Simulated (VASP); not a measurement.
# TiCo: vacancies and antisites compared

Wanted: a map of the native defects of TiCo, all in one supercell and at one level. The start is a computed cell from the Materials Project.

Method: PBE, spin-polarised from a ferromagnetic start; plane waves and PAW (Co, Ti), in the first sound run; inputs show where later runs differ, in VASP 6.6.1.

Most raw output is cut from this account.

## Step 1: The host crystal

Symmetry: Pm-3m, No. 221, cubic system. Conventional cell: a = 2.986 Å, b = 2.986 Å, c = 2.986 Å, α = 90.00°, β = 90.00°, γ = 90.00°. Nearest to Co lie 8 Ti at 2.59 Å. Nearest to Ti lie 8 Co at 2.59 Å. Farther neighbours are not listed.

Structure file:

```cif
data_structure
_symmetry_space_group_name_H-M 'P 1'
_symmetry_Int_Tables_number 1
_cell_length_a 2.9861
_cell_length_b 2.9861
_cell_length_c 2.9861
_cell_angle_alpha 90.000
_cell_angle_beta 90.000
_cell_angle_gamma 90.000
_cell_volume 26.63
loop_
_atom_site_label
_atom_site_type_symbol
_atom_site_fract_x
_atom_site_fract_y
_atom_site_fract_z
_atom_site_occupancy
Co1 Co 0.50000 0.50000 0.50000 1
Ti2 Ti 0.00000 0.00000 0.00000 1
```

## Step 2: Relaxing the host crystal

The later steps need the crystal at this functional's own lattice; a raised cutoff keeps the stress reliable while the cell changes.

Input file INCAR:

```
SYSTEM = TiCo
PREC = Accurate
ENCUT = 350
EDIFF = 1E-06
NELM = 120
ISMEAR = 1
SIGMA = 0.15
LREAL = .FALSE.
ALGO = Normal
GGA = PE
NBANDS = 15
ISPIN = 2
MAGMOM = 2 1
LASPH = .TRUE.
LMAXMIX = 4
LORBIT = 11
LWAVE = .FALSE.
LCHARG = .FALSE.
KPAR = 8
IBRION = 2
NSW = 40
ISIF = 3
EDIFFG = -0.02
POTIM = 0.4
```

Input file POSCAR:

```
TiCo
1.0
    2.9861109900      0.0000000000      0.0000000000
    0.0000000000      2.9861109900      0.0000000000
    0.0000000000      0.0000000000      2.9861109900
Co Ti
1 1
Direct
    0.5000000000      0.5000000000      0.5000000000
    0.0000000000      0.0000000000      0.0000000000
```

Input file KPOINTS:

```
Automatic mesh
0
Gamma
11 11 11
0 0 0
```

PAW data sets: Co and Ti (PBE family, release 64).

Started as:

```sh
mpirun -np 8 vasp_std
```

Run time: 9.8 s. Hardware: 8 MPI ranks of Intel Xeon 6975P-C (Granite Rapids), shared host; peak memory 1.2 GiB; 74 s of CPU time.

The moments of the start collapse, so the state is non-magnetic; other starts or orders were not tried. The data set Ti keeps the semicore shell frozen, which is cheaper and a little less accurate. The run keeps the 48 symmetry operations of its start, so it cannot find a distortion of lower symmetry.

The steps of the relaxation:

```tsv
step	energy less that of the first step (eV)	largest force (eV/Å)	pressure (GPa)	volume (Å³)
1	0.0000	0.0000	-4.33	26.63
2	-0.0024	0.0000	3.25	25.53
3	-0.0078	0.0000	-0.18	26.04
```

```tsv
conventional cell, symmetrised	before	after	change
a (Å)	2.986	2.964	-0.7 %
b (Å)	2.986	2.964	-0.7 %
c (Å)	2.986	2.964	-0.7 %
volume (Å³/atom)	13.31	13.02	-2.2 %
```

The relaxed structure:

```xyz
2
Lattice="2.9642 0.0000 0.0000 0.0000 2.9642 0.0000 0.0000 0.0000 2.9642" Properties=species:S:1:pos:R:3 pbc="T T T"
Co    1.4821    1.4821    1.4821
Ti    0.0000    0.0000    0.0000
```

Numbers from this step:

```yaml
electronic_cycles: 45
electrons: 13
free_energy_toten: -15.54 eV
energy_at_zero_smearing: -15.54 eV
fermi_energy: 6.674 eV
moment_of_the_cell_from_the_last_line_of_the_log: 0 μB
labelled_metallic_from_the_levels_on_this_mesh: yes
```

Spin moment in the PAW sphere by atom:

```tsv
atom	spin moment in the PAW sphere (μB)
Co1	0.0020
Ti2	0.0000
```

The run ended after 3 ionic steps, 0.008 eV below its first step, once forces and stress met EDIFFG = -0.02.

## Step 3: The supercell without the defect

System of this step: TiCo. The cell holds 54 atoms: 27 Co and 27 Ti. Its edges and angles: a = 8.892 Å, b = 8.892 Å, c = 8.892 Å, α = 90.0°, β = 90.0°, γ = 90.0°. It derives from TiCo.

The same cell, mesh and cutoff without the defect give the energy to subtract and, in a gapped host, the band edges to count from, so that most errors cancel.

Input file INCAR:

```
SYSTEM = TiCo
PREC = Normal
ENCUT = 300
EDIFF = 1E-05
NELM = 120
ISMEAR = 1
SIGMA = 0.2
LREAL = Auto
ALGO = Fast
GGA = PE
NBANDS = 263
ISPIN = 2
MAGMOM = 2 2 2 2 2 2 2 2 2 2 2 2 2 2 2 2 2 2 2 2 2 2 2 2 2 2 2 1 1 1 1 1 1 1 1 1 1 1 1 1 1 1 1 1 1 1 1 1 1 1 1 1 1 1
LASPH = .TRUE.
LMAXMIX = 4
LORBIT = 11
LWAVE = .FALSE.
LCHARG = .FALSE.
KPAR = 4
NCORE = 2
```

Input file POSCAR:

```
TiCo
1.0
    8.8924587498      0.0000000000      0.0000000000
    0.0000000000      8.8924587498      0.0000000000
    0.0000000000      0.0000000000      8.8924587498
Co Ti
27 27
Direct
    0.1666666667      0.1666666667      0.1666666667
    0.1666666667      0.1666666667      0.5000000000
    0.1666666667      0.1666666667      0.8333333333
    0.1666666667      0.5000000000      0.1666666667
    0.1666666667      0.5000000000      0.5000000000
    0.1666666667      0.5000000000      0.8333333333
    0.1666666667      0.8333333333      0.1666666667
    0.1666666667      0.8333333333      0.5000000000
    0.1666666667      0.8333333333      0.8333333333
    0.5000000000      0.1666666667      0.1666666667
    0.5000000000      0.1666666667      0.5000000000
    0.5000000000      0.1666666667      0.8333333333
    0.5000000000      0.5000000000      0.1666666667
    0.5000000000      0.5000000000      0.5000000000
    0.5000000000      0.5000000000      0.8333333333
    0.5000000000      0.8333333333      0.1666666667
    0.5000000000      0.8333333333      0.5000000000
    0.5000000000      0.8333333333      0.8333333333
    0.8333333333      0.1666666667      0.1666666667
    0.8333333333      0.1666666667      0.5000000000
    0.8333333333      0.1666666667      0.8333333333
    0.8333333333      0.5000000000      0.1666666667
    0.8333333333      0.5000000000      0.5000000000
    0.8333333333      0.5000000000      0.8333333333
    0.8333333333      0.8333333333      0.1666666667
    0.8333333333      0.8333333333      0.5000000000
    0.8333333333      0.8333333333      0.8333333333
    0.0000000000      0.0000000000      0.0000000000
    0.0000000000      0.0000000000      0.3333333333
    0.0000000000      0.0000000000      0.6666666667
    0.0000000000      0.3333333333      0.0000000000
    0.0000000000      0.3333333333      0.3333333333
    0.0000000000      0.3333333333      0.6666666667
    0.0000000000      0.6666666667      0.0000000000
    0.0000000000      0.6666666667      0.3333333333
    0.0000000000      0.6666666667      0.6666666667
    0.3333333333      0.0000000000      0.0000000000
    0.3333333333      0.0000000000      0.3333333333
    0.3333333333      0.0000000000      0.6666666667
    0.3333333333      0.3333333333      0.0000000000
    0.3333333333      0.3333333333      0.3333333333
    0.3333333333      0.3333333333      0.6666666667
    0.3333333333      0.6666666667      0.0000000000
    0.3333333333      0.6666666667      0.3333333333
    0.3333333333      0.6666666667      0.6666666667
    0.6666666667      0.0000000000      0.0000000000
    0.6666666667      0.0000000000      0.3333333333
    0.6666666667      0.0000000000      0.6666666667
    0.6666666667      0.3333333333      0.0000000000
    0.6666666667      0.3333333333      0.3333333333
    0.6666666667      0.3333333333      0.6666666667
    0.6666666667      0.6666666667      0.0000000000
    0.6666666667      0.6666666667      0.3333333333
    0.6666666667      0.6666666667      0.6666666667
```

Input file KPOINTS:

```
Automatic mesh
0
Monkhorst-Pack
3 3 3
0 0 0
```

Started as:

```sh
mpirun -np 8 vasp_std
```

The job ended after 75 s (8 MPI ranks; peak memory 3 GiB; 8.7 min of CPU time).

The magnetic state follows from one typed start and may not be the lowest. The k-mesh is coarse for a metal.

Numbers from this step:

```yaml
electronic_cycles: 22
electrons: 351
free_energy_toten: -420.7374 eV
energy_at_zero_smearing: -420.7425 eV
fermi_energy: 6.749 eV
moment_of_the_cell_from_the_last_line_of_the_log: 21.58 μB
```

Spin moment in the PAW sphere by element, in μB:

```tsv
element	atoms	mean	spread (r.m.s.)	least	largest
Co	27	0.864	0.000	0.864	0.864
Ti	27	-0.059	0.000	-0.059	-0.059
```

The atoms farthest from the mean of their element:

```tsv
atom	x, y, z (Å)	spin moment in the PAW sphere (μB)
Co1	1.48, 1.48, 1.48	0.864
Co2	1.48, 1.48, 4.45	0.864
Co3	1.48, 1.48, 7.41	0.864
Co4	1.48, 4.45, 1.48	0.864
Co5	1.48, 4.45, 4.45	0.864
Co6	1.48, 4.45, 7.41	0.864
Co7	1.48, 7.41, 1.48	0.864
Co8	1.48, 7.41, 4.45	0.864
```

At this cutoff and mesh the cell shows a pressure of 1.6 GPa, where the relaxation had removed it. It comes from the smaller basis, the coarser mesh or a moment that this cell holds.

The host is treated as a metal, as its relaxation found a gap under 0.3 eV or none, and only the neutral defect is run.

## Step 4: Reference Co

This step: PBE, spin-polarised from a ferromagnetic start; plane waves and PAW (Co) (VASP 6.6.1).

System of this step: Co. Symmetry: P6_3/mmc, No. 194, hexagonal system. Conventional cell: a = 2.510 Å, b = 2.510 Å, c = 4.071 Å, α = 90.00°, β = 90.00°, γ = 120.00°. Nearest to Co lie 12 Co at 2.50 to 2.51 Å.

The reference for Co is its crystal, relaxed at the cutoff of the large cell.

Input file INCAR:

```
SYSTEM = Co
PREC = Normal
ENCUT = 300
EDIFF = 1E-05
NELM = 120
ISMEAR = 1
SIGMA = 0.1
LREAL = Auto
ALGO = Fast
GGA = PE
NBANDS = 18
ISPIN = 2
MAGMOM = 1.7 1.7
LASPH = .TRUE.
LMAXMIX = 4
LORBIT = 11
LWAVE = .FALSE.
LCHARG = .FALSE.
KPAR = 8
IBRION = 2
NSW = 25
ISIF = 3
EDIFFG = -0.02
POTIM = 0.4
```

Input file POSCAR:

```
Co
1.0
    2.5100000000      0.0000000000      0.0000000000
   -1.2550000000      2.1737237635      0.0000000000
    0.0000000000      0.0000000000      4.0712200000
Co
2
Direct
    0.0000000000      0.0000000000      0.0000000000
    0.3333333333      0.6666666667      0.5000000000
```

Input file KPOINTS:

```
Automatic mesh
0
Gamma
12 12 7
0 0 0
```

PAW data sets: Co (PBE family, release 64).

Started as:

```sh
mpirun -np 8 vasp_std
```

The job ended after 14 s (8 MPI ranks; peak memory 0.96 GiB; 96 s of CPU time).

The run keeps the 24 symmetry operations of its start, so it cannot find a distortion of lower symmetry.

Relaxation path:

```tsv
step	energy less that of the first step (eV)	largest force (eV/Å)	pressure (GPa)	volume (Å³)
1	0.0000	0.0000	-6.35	22.21
2	-0.0015	0.0000	5.80	21.10
3	-0.0106	0.0000	0.27	21.65
4	-0.0105	0.0000	-0.29	21.66
5	-0.0108	0.0000	-0.31	21.66
6	-0.0108	0.0000	-0.29	21.66
7	-0.0108	0.0000	-0.53	21.66
8	-0.0108	0.0000	-0.29	21.66
9	-0.0108	0.0000	-0.34	21.66
10	-0.0108	0.0000	-0.01	21.66
```

```tsv
conventional cell, symmetrised	before	after	change
a (Å)	2.510	2.495	-0.6 %
b (Å)	2.510	2.495	-0.6 %
c (Å)	4.071	4.017	-1.3 %
volume (Å³/atom)	11.11	10.83	-2.5 %
```

The relaxed structure:

```xyz
2
Lattice="2.4953 0.0000 0.0000 -1.2477 2.1610 0.0000 0.0000 0.0000 4.0171" Properties=species:S:1:pos:R:3 pbc="T T T"
Co    0.0000    0.0000    0.0000
Co    0.0000    1.4407    2.0085
```

Numbers from this step:

| Quantity | Value |
| --- | --- |
| electronic cycles | 52 |
| electrons | 18 |
| free energy (TOTEN) | -14.09 eV |
| Fermi energy | 10.27 eV |
| moment of the cell, from the last line of the log | 3.237 μB |

Spin moment in the PAW sphere by atom:

```tsv
atom	spin moment in the PAW sphere (μB)
Co1	1.64
Co2	1.64
```

The run ended after 10 ionic steps, 0.011 eV below its first step, once forces and stress met EDIFFG = -0.02.

Energy at zero smearing: -14.08669 eV.

## Step 5: Reference Ti

This step: PBE; plane waves and PAW (Ti) (VASP 6.6.1).

System of this step: Ti. Symmetry: P6_3/mmc, No. 194, hexagonal system. Conventional cell: a = 2.950 Å, b = 2.950 Å, c = 4.685 Å, α = 90.00°, β = 90.00°, γ = 120.00°. Nearest to Ti lie 12 Ti at 2.90 to 2.95 Å.

The reference for Ti is its crystal, relaxed at the cutoff of the large cell.

INCAR: that of step 4 with these lines changed.

```diff
@@ -1,2 +1,2 @@
-SYSTEM = Co
+SYSTEM = Ti
 PREC = Normal
@@ -10,7 +10,4 @@
 GGA = PE
-NBANDS = 18
-ISPIN = 2
-MAGMOM = 1.7 1.7
+NBANDS = 10
 LASPH = .TRUE.
-LMAXMIX = 4
 LORBIT = 11
```

Input file POSCAR:

```
Ti
1.0
    2.9500000000      0.0000000000      0.0000000000
   -1.4750000000      2.5547749412      0.0000000000
    0.0000000000      0.0000000000      4.6846000000
Ti
2
Direct
    0.0000000000      0.0000000000      0.0000000000
    0.3333333333      0.6666666667      0.5000000000
```

Input file KPOINTS:

```
Automatic mesh
0
Gamma
10 10 6
0 0 0
```

Potentials, in the order of the species: Ti (PBE family, release 64).

Started as:

```sh
mpirun -np 8 vasp_std
```

Run time: 3.6 s. Hardware: 8 MPI ranks; peak memory 0.83 GiB; 25 s of CPU time.

Step by step:

```tsv
step	energy less that of the first step (eV)	largest force (eV/Å)	pressure (GPa)	volume (Å³)
1	0.0000	0.0000	-3.34	35.31
2	-0.0097	0.0000	1.60	33.82
3	-0.0116	0.0000	0.00	34.24
4	-0.0116	0.0000	0.13	34.22
5	-0.0117	0.0000	0.12	34.21
6	-0.0119	0.0000	0.13	34.20
```

```tsv
conventional cell, symmetrised	before	after	change
a (Å)	2.950	2.929	-0.7 %
b (Å)	2.950	2.929	-0.7 %
c (Å)	4.685	4.604	-1.7 %
volume (Å³/atom)	17.65	17.10	-3.1 %
```

Final coordinates:

```xyz
2
Lattice="2.9288 0.0000 0.0000 -1.4644 2.5364 0.0000 0.0000 0.0000 4.6040" Properties=species:S:1:pos:R:3 pbc="T T T"
Ti    0.0000    0.0000    0.0000
Ti    0.0000    1.6910    2.3020
```

Numbers from this step:

| Quantity | Value |
| --- | --- |
| electronic cycles | 34 |
| electrons | 8 |
| free energy (TOTEN) | -15.52 eV |
| energy at zero smearing | -15.52 eV |
| Fermi energy | 3.138 eV |

The run ended after 6 ionic steps, 0.012 eV below its first step, once forces and stress met EDIFFG = -0.02.

Energy at zero smearing: -15.52230 eV.

(Continued in part 2 of 3.)

[Lines on the potential files, build, host, timing and source positions are cut from VASP's logs without a mark.]

[Logs are printed without paths, hosts, clocks, repeated set-up lines and the standing remarks that a program may print on its own settings, such as how far it seeks lower states.]

[Hosts, paths, dates, database ids (printed as entryN), source tags and the programs' standing remarks are cut or masked in the printed files.]

[In band tables of VASP the shares of atoms and orbitals are scaled to a sum of 1 inside the atoms' spheres.]

[Runs that stopped without an error message from VASP are left out.]
